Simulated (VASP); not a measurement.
# LuCd (Pm-3m) in VASP: notebook

The runs below take LuCd through single point, relaxation of cell and atoms, with LDA.

All numbers are computed with VASP 6.6.1; they aren't measurements. Logs are shortened: lines on timing, memory, paths and dates and some standing lists are left out, and cuts for length are marked.

## 1. The cell of the first run

Symmetry: Pm-3m, No. 221, cubic system. Conventional cell: a = 3.557 Å, b = 3.557 Å, c = 3.557 Å, α = 90.00°, β = 90.00°, γ = 90.00°. Lu (site symmetry m-3m) has 8 Cd at 3.08 Å and 6 Lu at 3.56 Å within 4.1 Å. Cd (site symmetry m-3m) has 8 Lu at 3.08 Å and 6 Cd at 3.56 Å within 4.1 Å.

## 2. Single point, LDA

INCAR reads:

```
PREC     = Accurate       # precision mode
ENCUT    = 520            # plane-wave cutoff, eV
EDIFF    = 1E-7           # SCF threshold, eV
ISMEAR   = -1             # smearing method
SIGMA    = 0.05           # smearing width, eV
LREAL    = False          # projectors in reciprocal space
LASPH    = True           # aspherical terms in the spheres
NELM     = 80             # most SCF steps
ALGO     = Normal         # electronic algorithm
ISIF     = 2              # what is computed and relaxed
LWAVE    = False          # write WAVECAR
LCHARG   = False          # write CHGCAR
GGA      = CA             # functional
NBANDS   = 26             # bands
```

KPOINTS reads:

```
regular mesh
0
Gamma
  8 8 8
```

POSCAR reads:

```
LuCd
1.0
    3.5573544072      0.0000000000      0.0000000000
    0.0000000000      3.5573544072      0.0000000000
    0.0000000000      0.0000000000      3.5573544072
Lu Cd
1 1
Direct
    0.5000000000      0.5000000000      0.5000000000
    0.0000000000      0.0000000000      0.0000000000
```

Potentials or basis: VASP PAW PBE potentials, release 64 (Lu, Cd).

Run with:

```
> cat potpaw_PBE.64/Lu/POTCAR potpaw_PBE.64/Cd/POTCAR > POTCAR
> mpirun -np 1 vasp_std > vasp.out
```

OUTCAR:

```text
PREC = Accurate
   ENCUT = 520
   EDIFF = 1E-7
   ISMEAR = -1
   LREAL = False
   LASPH = True
   NELM = 80
   ISIF = 2
   GGA = CA

 ion  position               nearest neighbor table
   1  0.500  0.500  0.500-   2 3.08   2 3.08   2 3.08   2 3.08   2 3.08   2 3.08   2 3.08   2 3.08

   2  0.000  0.000  0.000-   1 3.08   1 3.08   1 3.08   1 3.08   1 3.08   1 3.08   1 3.08   1 3.08

  LATTYP: Found a simple cubic cell.
 ALAT       =     3.5573544072

  Lattice vectors:

 A1 = (   3.5573544072,   0.0000000000,   0.0000000000)
 A2 = (   0.0000000000,   3.5573544072,   0.0000000000)
 A3 = (   0.0000000000,   0.0000000000,   3.5573544072)

Analysis of symmetry for initial positions (statically):
=====================================================================
 Subroutine PRICEL returns:
 Original cell was already a primitive cell.

 Routine SETGRP: Setting up the symmetry group for a
 simple cubic supercell.

 Subroutine GETGRP returns: Found 48 space group operations
 (whereof 48 operations were pure point group operations)
 out of a pool of 48 trial point group operations.

The static configuration has the point symmetry O_h .

Analysis of symmetry for dynamics (positions and initial velocities):
=====================================================================
 Subroutine PRICEL returns:
 Original cell was already a primitive cell.

 Routine SETGRP: Setting up the symmetry group for a
 simple cubic supercell.

 Subroutine GETGRP returns: Found 48 space group operations
 (whereof 48 operations were pure point group operations)
 out of a pool of 48 trial point group operations.

The dynamic configuration has the point symmetry O_h .

 Subroutine INISYM returns: Found 48 space group operations
 (whereof 48 operations are pure point group operations),
 and found     1 'primitive' translations

----------------------------------------------------------------------------------------

                                     Primitive cell

  volume of cell :      45.0175

  direct lattice vectors                    reciprocal lattice vectors
     3.557354407  0.000000000  0.000000000     0.281107780  0.000000000  0.000000000
     0.000000000  3.557354407  0.000000000     0.000000000  0.281107780  0.000000000
     0.000000000  0.000000000  3.557354407     0.000000000  0.000000000  0.281107780

  length of vectors
     3.557354407  3.557354407  3.557354407     0.281107780  0.281107780  0.281107780

  position of ions in fractional coordinates (direct lattice)
     0.500000000  0.500000000  0.500000000
     0.000000000  0.000000000  0.000000000

  ion indices of the primitive-cell ions
   primitive index   ion index
                 1           1
                 2           2

----------------------------------------------------------------------------------------

 KPOINTS: regular mesh

Automatic generation of k-mesh.
 Grid dimensions read from file:
 generate k-points for:    8    8    8

 Generating k-lattice:

  Cartesian coordinates                     Fractional coordinates (reciprocal lattice)
     0.035138472  0.000000000  0.000000000     0.125000000  0.000000000  0.000000000
     0.000000000  0.035138472  0.000000000     0.000000000  0.125000000  0.000000000
     0.000000000  0.000000000  0.035138472     0.000000000  0.000000000  0.125000000

  Length of vectors
     0.035138472  0.035138472  0.035138472

  Shift w.r.t. Gamma in fractional coordinates (k-lattice)
     0.000000000  0.000000000  0.000000000

 Subroutine IBZKPT returns following result:
 ===========================================

 Found     35 irreducible k-points:

 Following reciprocal coordinates:
            Coordinates               Weight
  0.000000  0.000000  0.000000      1.000000
  0.125000  0.000000  0.000000      6.000000
  0.250000  0.000000  0.000000      6.000000
  0.375000  0.000000  0.000000      6.000000
  0.500000  0.000000  0.000000      3.000000
  0.125000  0.125000  0.000000     12.000000
[... 16 lines left out ...]
  0.375000  0.375000  0.125000     24.000000
  0.500000  0.375000  0.125000     24.000000
 [... further k-points ...]
   k-points           NKPTS =     35   k-points in BZ     NKDIM =     35   number of bands    NBANDS=     26
   number of dos      NEDOS =    301   number of ions     NIONS =      2
   total plane-waves  NPLWV =  21952
   dimension x,y,z NGX =    28 NGY =   28 NGZ =   28
   dimension x,y,z NGXF=    56 NGYF=   56 NGZF=   56
   ions per type =               1   1
   NGX,Y,Z   is equivalent  to a cutoff of  13.09, 13.09, 13.09 a.u.
   NGXF,Y,Z  is equivalent  to a cutoff of  26.17, 26.17, 26.17 a.u.
 SYSTEM =  unknown system
   PREC   = accura    normal or accurate (medium, high low for compatibility)
   ISTART =      0    job   : 0-new  1-cont  2-samecut
   ICHARG =      2    charge: 1-file 2-atom 10-const
   ISPIN  =      1    spin polarized calculation?
   LNONCOLLINEAR =      F non collinear calculations
   LSORBIT =      F    spin-orbit coupling
   LASPH  =      T    aspherical Exc in radial PAW
   ENCUT  =  520.0 eV  38.22 Ry    6.18 a.u.   6.61  6.61  6.61*2*pi/ulx,y,z
   NELM   =     80;   NELMIN=  2; NELMDL= -5     # of ELM steps
   EDIFF  = 0.1E-06   stopping-criterion for ELM
   LREAL  =      F    real-space projection
   EDIFFG = 0.1E-05   stopping-criterion for IOM
   NSW    =      0    number of steps for IOM
   IBRION =     -1    ionic relax: 0-MD 1-quasi-New 2-CG
   NFREE  =      0    steps in history (QN), initial steepest desc. (CG)
   ISIF   =      2    stress and relaxation
   ISYM   =      2    0-nonsym 1-usesym 2-fastsym
   POTIM  = 0.5000    time-step for ionic-motion
   TEBEG  =    0.0;   TEEND  =   0.0 temperature during run
   PSTRESS=    0.0 pullay stress
   NELECT =      37.0000    total number of electrons
   NUPDOWN=      -1.0000    fix difference up-down
   EMIN   =  10.00;   EMAX   =-10.00  energy-range for DOS
   EFERMI =   0.00;   METHOD = LEGACY
   ISMEAR =    -1;   SIGMA  =   0.05  broadening in eV -4-tet -1-fermi 0-gaus
   EFERMI_NEDOS =   21; number of points for ismear=-14 and -15
   IALGO  =     38    algorithm
   IMIX   =      4    mixing-type and parameters
     AMIX     =   0.40;   BMIX     =  1.00
     AMIX_MAG =   1.60;   BMIX_MAG =  1.00
  volume/ion in A,a.u.               =      22.51       151.90
  Fermi-wavevector in a.u.,A,eV,Ry     =   1.533492  2.897880 31.995443  2.351599
  Thomas-Fermi vector in A             =   2.640552
   LORBIT       =      0    0 simple, 1 ext, 2 COOP (PROOUT), +10 PAW based schemes
   GGA     = CA    functional components
   LHFCALC =     F    Hartree Fock is set to
   AEXX    =    0.0000 exact exchange contribution
   IVDW    =     0    specifies the selected vdW correction
   LEPSILON=     F    determine dielectric tensor
   LRPA    =     F    only Hartree local field effects (RPA)
 non-spin polarized calculation
  energy-cutoff  :      520.00
  volume of cell :       45.02
 maximum number of plane-waves:      1231
 NGX is ok and might be reduce to    28
   NGX = 13   NGY = 13   NGZ = 13

 number of electron      36.9999999 magnetization

 Free energy of the ion-electron system (eV)
  ---------------------------------------------------
  ext. energy  EPLUGINS =         0.00000000
  ---------------------------------------------------
  free energy    TOTEN  =        -7.38216119 eV

  energy without entropy =       -7.36641376  energy(sigma->0) =       -7.37428748

 E-fermi :   2.9144     XC(G=0): -11.7797

 val. band max:        2.9122998097   @ k =   0.3750   0.2500   0.1250
 cond. band min:       2.9415982432   @ k =   0.1250   0.0000   0.0000
 fundamental gap:      0.0292984335
 Fermi energy:         2.9143965176

 k-point     1 :       0.0000    0.0000    0.0000
  band No.  band energies     occupation
      1     -53.3601      2.00000
      2     -24.1417      2.00000
      3     -24.1417      2.00000
      4     -24.1417      2.00000
      5      -6.1390      2.00000
      6      -6.1390      2.00000
[... 18 lines left out ...]
     25       7.7925      0.00000
     26      11.9577      0.00000

 k-point     2 :       0.1250    0.0000    0.0000
  band No.  band energies     occupation
      1     -53.3590      2.00000
      2     -24.1746      2.00000
      3     -24.1394      2.00000
      4     -24.1394      2.00000
      5      -6.1251      2.00000
      6      -6.0802      2.00000
[... 18 lines left out ...]
     25       9.1582      0.00000
     26      12.8773      0.00000

 k-point     3 :       0.2500    0.0000    0.0000
  band No.  band energies     occupation
      1     -53.3565      2.00000
      2     -24.2531      2.00000
      3     -24.1337      2.00000
      4     -24.1337      2.00000
      5      -6.0914      2.00000
      6      -5.9417      2.00000
[... 18 lines left out ...]
     25      10.8108      0.00000
     26      13.2226      0.00000

 k-point     4 :       0.3750    0.0000    0.0000
  band No.  band energies     occupation
      1     -53.3540      2.00000
      2     -24.3301      2.00000
      3     -24.1280      2.00000
      4     -24.1280      2.00000
      5      -6.0572      2.00000
      6      -5.8084      2.00000
[... 18 lines left out ...]
     25      12.5652      0.00000
     26      12.5652      0.00000
[... 496 lines left out ...]
      1     -53.3486      2.00000
      2     -24.3414      2.00000
      3     -24.2253      2.00000
      4     -24.1454      2.00000
      5      -6.0386      2.00000
      6      -5.9055      2.00000
[... 18 lines left out ...]
     25      10.5045      0.00000
     26      12.5285      0.00000

 k-point    23 :       0.3750    0.3750    0.1250
  band No.  band energies     occupation
      1     -53.3472      2.00000
      2     -24.3028      2.00000
      3     -24.2990      2.00000
      4     -24.1410      2.00000
      5      -6.0992      2.00000
      6      -5.8933      2.00000
[... 18 lines left out ...]
     25      10.0481      0.00000
     26      12.6458      0.00000

 k-point    24 :       0.5000    0.3750    0.1250
  band No.  band energies     occupation
      1     -53.3462      2.00000
      2     -24.3305      2.00000
      3     -24.2967      2.00000
      4     -24.1379      2.00000
      5      -6.1365      2.00000
      6      -5.9071      2.00000
[... 18 lines left out ...]
     25       9.5118      0.00000
     26      12.6898      0.00000

 [... further k-points ...]

------------------------ aborting loop because EDIFF is reached ----------------------------------------

  FORCE on cell =-STRESS in cart. coord.  units (eV):
  Direction    XX          YY          ZZ          XY          YZ          ZX
  --------------------------------------------------------------------------------------
  -------------------------------------------------------------------------------------
  Total        0.1385240      0.1385240      0.1385240      0.0000000      0.0000000     -0.0000000
  in kB        4.9300830      4.9300830      4.9300830      0.0000000      0.0000000     -0.0000000
  external PRESSURE =       4.9300830 kB  Pullay stress =       0.0000000 kB

 VOLUME and BASIS-vectors are now :
 -----------------------------------------------------------------------------
  energy-cutoff  :      520.00
  volume of cell :       45.02
      direct lattice vectors                 reciprocal lattice vectors
     3.557354407  0.000000000  0.000000000     0.281107780  0.000000000  0.000000000
     0.000000000  3.557354407  0.000000000     0.000000000  0.281107780  0.000000000
     0.000000000  0.000000000  3.557354407     0.000000000  0.000000000  0.281107780

 POSITION                                       TOTAL-FORCE (eV/Angst)
 -----------------------------------------------------------------------------------
      1.77868      1.77868      1.77868         0.000000      0.000000      0.000000
      0.00000      0.00000      0.00000         0.000000      0.000000      0.000000
 -----------------------------------------------------------------------------------
    total drift:                                0.000000      0.000000      0.000000

  FREE ENERGIE OF THE ION-ELECTRON SYSTEM (eV)
  ---------------------------------------------------
  free  energy   TOTEN  =        -7.3821611941 eV

  energy  without entropy=       -7.3664137608  energy(sigma->0) =       -7.37428748
```

Wall time 61 s (1 thread of Intel Xeon 8259CL, shared host); peak memory 0.18 GiB.

Results:

```yaml
Free_energy: -7.3822 eV
Pressure: 0.5 GPa
Band_gap_on_the_k_mesh: zero (an odd number of electrons rules out a gap without spin polarisation)
```

Caveat: the PAW data sets were made with another functional, which shifts forces and pressure a little; spin-orbit coupling is left out, which moves the levels of the heavy elements.

[end of part 1 of 3]

The gap in the log of VASP goes by the Fermi energy; the results here count the filled bands.